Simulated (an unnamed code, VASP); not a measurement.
# TaN in two plane-wave programs, part 3 of 3

One calculation is typed for both programs; each brings its own data sets. How far apart do they land? The cell is taken from a series of runs on this material, whose earlier steps may have relaxed, scaled, displaced or heated it; both programs get it as it stands.

VASP 6.6.1 and the unnamed code.

So far: Starting point; the unnamed code: zone-centre phonons, PBEsol; VASP: zone-centre phonons, PBEsol.

### Step 3. VASP: zone-centre phonons, PBEsol (continued)

Level of this step: PBEsol; plane waves and PAW (N, Ta_pv) (VASP).

Numbers of over 12 decimals in the logs are rounded to 6 here.

Parts of OUTCAR (step 3):

```text
ion  position               nearest neighbor table
   1  0.395  1.000  0.000-   6 2.03   4 2.17   4 2.17   5 2.17   5 2.17
   2  0.605  0.605  0.000-   6 2.03   4 2.17   4 2.17   5 2.17   5 2.17
   3  1.000  0.395  0.000-   6 2.03   5 2.17   5 2.17   4 2.17   4 2.17
   4  0.333  0.667  0.500-   1 2.17   1 2.17   3 2.17   3 2.17   2 2.17   2 2.17   5 2.97   5 2.97
                             5 2.97   6 3.32   6 3.32   6 3.32   6 3.32   6 3.32   6 3.32
   5  0.667  0.333  0.500-   3 2.17   3 2.17   1 2.17   1 2.17   2 2.17   2 2.17   4 2.97   4 2.97
                             4 2.97   6 3.32   6 3.32   6 3.32   6 3.32   6 3.32   6 3.32
   6  0.000  0.000  0.000-   2 2.03   1 2.03   3 2.03   5 3.32   5 3.32   4 3.32   4 3.32   4 3.32
                             5 3.32   4 3.32   5 3.32   4 3.32   4 3.32   5 3.32   5 3.32

  LATTYP: Found a hexagonal cell.
 ALAT       =     5.1438122749
 C/A-ratio  =     0.5799010308

 Subroutine GETGRP returns: Found 12 space group operations
 (whereof 12 operations were pure point group operations)

The static configuration has the point symmetry D_3h.

 Found     84 irreducible k-points:

   k-points           NKPTS =     84   k-points in BZ     NKDIM =     84   number of bands    NBANDS=     30

   dimension x,y,z NGX =    42 NGY =   42 NGZ =   24
   dimension x,y,z NGXF=    84 NGYF=   84 NGZF=   48

   ENCUT  =  600.0 eV  44.10 Ry    6.64 a.u.  10.27 10.27  5.96*2*pi/ulx,y,z

   NELECT =      48.0000    total number of electrons

 k-points in reciprocal lattice and weights: Automatic mesh
   0.00000000  0.00000000  0.00000000       0.001
   0.11111111 -0.00000000  0.00000000       0.006
   0.22222222 -0.00000000  0.00000000       0.006
   0.33333333 -0.00000000  0.00000000       0.006
   0.44444444 -0.00000000  0.00000000       0.006
   0.11111111  0.11111111  0.00000000       0.006
   0.22222222  0.11111111  0.00000000       0.012
   0.33333333  0.11111111  0.00000000       0.012
   0.44444444  0.11111111  0.00000000       0.006
[...]
-----------------------------------------------------------------------------------
    total drift:                               -0.000002     -0.000003     -0.000000

 Eigenvectors and eigenvalues of the dynamical matrix
 ----------------------------------------------------

   1 f  =   20.913965 THz   131.406319 2PiTHz  697.614790 cm-1    86.493172 meV
             X         Y         Z           dx          dy          dz
     -0.542389  4.454672  0.000000    -0.000000    0.577350   -0.000000
      1.557148  2.697059  0.000000     0.500000   -0.288675    0.000000
      4.129054  1.757613  0.000000    -0.500000   -0.288675   -0.000000
     -0.000000  2.969781  1.491451     0.000000   -0.000000   -0.000000
      2.571906  1.484891  1.491451     0.000000    0.000000    0.000000
      0.000000  0.000000  0.000000     0.000000    0.000000    0.000000

   2 f  =   19.914928 THz   125.129185 2PiTHz  664.290505 cm-1    82.361489 meV
             X         Y         Z           dx          dy          dz
     -0.542389  4.454672  0.000000     0.347145    0.140014   -0.000000
      1.557148  2.697059  0.000000    -0.330506   -0.312877    0.000000
      4.129054  1.757613  0.000000     0.400534   -0.673295    0.000000
     -0.000000  2.969781  1.491451    -0.007615    0.036452   -0.000000
      2.571906  1.484891  1.491451    -0.024278    0.028237   -0.000000
      0.000000  0.000000  0.000000    -0.084172    0.170728   -0.000000

   3 f  =   19.914928 THz   125.129185 2PiTHz  664.290505 cm-1    82.361489 meV
             X         Y         Z           dx          dy          dz
     -0.542389  4.454672  0.000000     0.704119   -0.069030   -0.000000
      1.557148  2.697059  0.000000     0.251229    0.608622    0.000000
      4.129054  1.757613  0.000000    -0.109190   -0.122418    0.000000
     -0.000000  2.969781  1.491451    -0.036452   -0.007615    0.000000
      2.571906  1.484891  1.491451    -0.028237   -0.024278    0.000000
      0.000000  0.000000  0.000000    -0.170728   -0.084172    0.000000

   4 f  =   18.989073 THz   119.311867 2PiTHz  633.407307 cm-1    78.532462 meV
             X         Y         Z           dx          dy          dz
     -0.542389  4.454672  0.000000     0.577350   -0.000000    0.000000
      1.557148  2.697059  0.000000    -0.288675   -0.500000   -0.000000
      4.129054  1.757613  0.000000    -0.288675    0.500000   -0.000000
     -0.000000  2.969781  1.491451    -0.000000    0.000000    0.000000
      2.571906  1.484891  1.491451    -0.000000    0.000000   -0.000000
      0.000000  0.000000  0.000000    -0.000000    0.000000    0.000000

   5 f  =   17.273254 THz   108.531058 2PiTHz  576.173746 cm-1    71.436408 meV
             X         Y         Z           dx          dy          dz
     -0.542389  4.454672  0.000000     0.058265   -0.703529    0.000000
      1.557148  2.697059  0.000000     0.528216   -0.389489    0.000000
      4.129054  1.757613  0.000000     0.021274   -0.139519   -0.000000
     -0.000000  2.969781  1.491451    -0.083120    0.117340    0.000000
      2.571906  1.484891  1.491451    -0.042480    0.137379   -0.000000
      0.000000  0.000000  0.000000    -0.043480    0.088177   -0.000000

   6 f  =   17.273254 THz   108.531058 2PiTHz  576.173746 cm-1    71.436408 meV
             X         Y         Z           dx          dy          dz
     -0.542389  4.454672  0.000000    -0.118163   -0.346905   -0.000000
      1.557148  2.697059  0.000000    -0.432202    0.123046    0.000000
      4.129054  1.757613  0.000000    -0.682172   -0.383896   -0.000000
     -0.000000  2.969781  1.491451     0.117340    0.083120   -0.000000
      2.571906  1.484891  1.491451     0.137379    0.042480    0.000000
      0.000000  0.000000  0.000000     0.088177    0.043480   -0.000000

   7 f  =   16.747155 THz   105.225480 2PiTHz  558.624968 cm-1    69.260638 meV
             X         Y         Z           dx          dy          dz
     -0.542389  4.454672  0.000000    -0.000000    0.000000    0.554587
      1.557148  2.697059  0.000000    -0.000000    0.000000    0.554587
      4.129054  1.757613  0.000000    -0.000000    0.000000    0.554587
     -0.000000  2.969781  1.491451     0.000000   -0.000000   -0.185737
      2.571906  1.484891  1.491451     0.000000   -0.000000   -0.185737
      0.000000  0.000000  0.000000    -0.000000    0.000000   -0.091128

   8 f  =   16.572023 THz   104.125090 2PiTHz  552.783176 cm-1    68.536348 meV
             X         Y         Z           dx          dy          dz
     -0.542389  4.454672  0.000000    -0.000000    0.000000   -0.708251
      1.557148  2.697059  0.000000     0.000000   -0.000000    0.705957
      4.129054  1.757613  0.000000     0.000000    0.000000    0.002294
     -0.000000  2.969781  1.491451    -0.000000    0.000000   -0.000000
      2.571906  1.484891  1.491451    -0.000000    0.000000    0.000000
      0.000000  0.000000  0.000000    -0.000000    0.000000   -0.000000

   9 f  =   16.572023 THz   104.125090 2PiTHz  552.783176 cm-1    68.536348 meV
             X         Y         Z           dx          dy          dz
     -0.542389  4.454672  0.000000    -0.000000   -0.000000   -0.406260
      1.557148  2.697059  0.000000     0.000000   -0.000000   -0.410233
      4.129054  1.757613  0.000000    -0.000000   -0.000000    0.816493
     -0.000000  2.969781  1.491451     0.000000   -0.000000   -0.000000
      2.571906  1.484891  1.491451     0.000000    0.000000   -0.000000
      0.000000  0.000000  0.000000    -0.000000    0.000000   -0.000000

  10 f  =    6.832723 THz    42.931262 2PiTHz  227.915090 cm-1    28.257857 meV
             X         Y         Z           dx          dy          dz
     -0.542389  4.454672  0.000000     0.007530    0.008664    0.000000
      1.557148  2.697059  0.000000     0.012917    0.000602    0.000000
      4.129054  1.757613  0.000000     0.017205    0.009299    0.000000
     -0.000000  2.969781  1.491451    -0.368432    0.597141   -0.000000
      2.571906  1.484891  1.491451     0.249367   -0.655847    0.000000
      0.000000  0.000000  0.000000     0.108666    0.053579   -0.000000

  11 f  =    6.832723 THz    42.931262 2PiTHz  227.915090 cm-1    28.257857 meV
             X         Y         Z           dx          dy          dz
     -0.542389  4.454672  0.000000    -0.003713    0.017572   -0.000000
      1.557148  2.697059  0.000000    -0.011775    0.012184    0.000000
      4.129054  1.757613  0.000000    -0.003078    0.007896    0.000000
     -0.000000  2.969781  1.491451    -0.597141   -0.368432    0.000000
      2.571906  1.484891  1.491451     0.655847    0.249367   -0.000000
      0.000000  0.000000  0.000000    -0.053579    0.108666    0.000000

  12 f  =    5.709536 THz    35.874072 2PiTHz  190.449615 cm-1    23.612732 meV
             X         Y         Z           dx          dy          dz
     -0.542389  4.454672  0.000000    -0.041922   -0.046416    0.000000
      1.557148  2.697059  0.000000     0.063603    0.024116   -0.000000
      4.129054  1.757613  0.000000    -0.050242    0.080237   -0.000000
     -0.000000  2.969781  1.491451     0.275663   -0.316807    0.000000
      2.571906  1.484891  1.491451     0.083405   -0.411583   -0.000000
      0.000000  0.000000  0.000000    -0.350890    0.711801    0.000000

  13 f  =    5.709536 THz    35.874072 2PiTHz  190.449615 cm-1    23.612732 meV
             X         Y         Z           dx          dy          dz
     -0.542389  4.454672  0.000000     0.085041   -0.022881    0.000000
      1.557148  2.697059  0.000000     0.014509    0.082644   -0.000000
      4.129054  1.757613  0.000000    -0.041612   -0.031201    0.000000
     -0.000000  2.969781  1.491451    -0.316807   -0.275663   -0.000000
      2.571906  1.484891  1.491451    -0.411583   -0.083405    0.000000
      0.000000  0.000000  0.000000     0.711801    0.350890   -0.000000
    [... 43 further lines ...]
      2.571906  1.484891  1.491451     0.000000    0.000000   -0.556196
      0.000000  0.000000  0.000000     0.000000    0.000000   -0.556359

 ELASTIC MODULI CONTR FROM IONIC RELAXATION (kBar)
 Direction    XX          YY          ZZ          XY          YZ          ZX
 --------------------------------------------------------------------------------
 XX        -512.1340     96.9607     -3.9830      0.0000     -0.0000      0.0000
 YY          96.9607   -512.1340     -3.9830      0.0000     -0.0000     -0.0000
 ZZ          -3.9830     -3.9830     -0.0764      0.0000     -0.0000      0.0000
 XY           0.0000      0.0000      0.0000   -304.5504      0.0000      0.0000
 YZ          -0.0000     -0.0000     -0.0000      0.0000    -21.6669      0.0000
 ZX           0.0000     -0.0000      0.0000      0.0000      0.0000    -16.4665
 --------------------------------------------------------------------------------
```

### Step 4. Differences

Known differences besides the potentials themselves: the data sets hold 54 valence electrons in the unnamed code (on its PAW soft_1 files) and 48 in VASP; the cutoff is 420 eV in the unnamed code and 600 eV in VASP; the unnamed code makes its cores anew for this functional, VASP keeps those of its PBE data sets. Total energies have different zeros and are not compared.

The two programs side by side:

| quantity | unnamed code | VASP | difference |
| --- | --- | --- | --- |
| optical mode 1 (cm⁻¹) | 144.8 | 144.4 | +0.32 % |
| optical mode 2 (cm⁻¹) | 178.6 | 179.3 | -0.38 % |
| optical mode 3 to 4 (cm⁻¹) | 190.2 | 190.4 | -0.15 % |
| optical mode 5 to 6 (cm⁻¹) | 227.5 | 227.9 | -0.20 % |
| optical mode 7 to 8 (cm⁻¹) | 549.1 | 552.8 | -0.67 % |
| optical mode 9 (cm⁻¹) | 556.5 | 558.6 | -0.39 % |
| optical mode 10 to 11 (cm⁻¹) | 572.8 | 576.2 | -0.59 % |
| optical mode 12 (cm⁻¹) | 627.6 | 633.4 | -0.91 % |
| optical mode 13 to 14 (cm⁻¹) | 659.1 | 664.3 | -0.77 % |
| optical mode 15 (cm⁻¹) | 694.6 | 697.6 | -0.44 % |

Modes are paired by rising frequency, not by their patterns, so a pair may set unlike modes beside each other; they are those without the splitting of longitudinal modes.

### Step 5. Results

| Quantity | Value |
| --- | --- |
| r.m.s. difference of the optical zone-centre modes, each program's sorted by frequency (zone-centre phonons, PBEsol) | 3.2 cm⁻¹ |
| difference in optical mode 12 (zone-centre phonons, PBEsol) | -0.9 % |

In words: The r.m.s. difference of the optical zone-centre modes, each program's sorted by frequency is 3.2 cm⁻¹ (zone-centre phonons, PBEsol). The data sets hold unlike numbers of valence electrons (54 in the unnamed code and 48 in VASP), so part of the differences may come from the potentials. Among the rows given in per cent, the largest difference of the zone-centre phonons, PBEsol pair is in optical mode 12, -0.9 %. Such differences can come from data sets, numerical settings and the points named under the comparisons, not from the functional's error against experiment.

Measured cost of the runs behind these results (DFPT phonons, PBEsol, TaN, 6 atoms, k-mesh 9×9×12), on shared hosts:

| program | cutoff | hardware | wall time |
| --- | --- | --- | --- |
| VASP | 600 eV | 2 MPI ranks of Intel Xeon 6975P-C (Granite Rapids) | not given |
| unnamed code | 420 eV | 8 threads of Arm Neoverse V2 | 63 s |

[Lines on the potential files, build, host, timing and source positions are cut from VASP's logs without a mark.]

[Logs are printed without paths, hosts, clocks, repeated set-up lines and the standing remarks that a program may print on its own settings, such as how far it seeks lower states.]

[Hosts, paths, dates, database ids (printed as entryN), source tags and the programs' standing remarks are cut or masked in the printed files.]

[VASP runs that did not converge can be left out without a line of their own.]
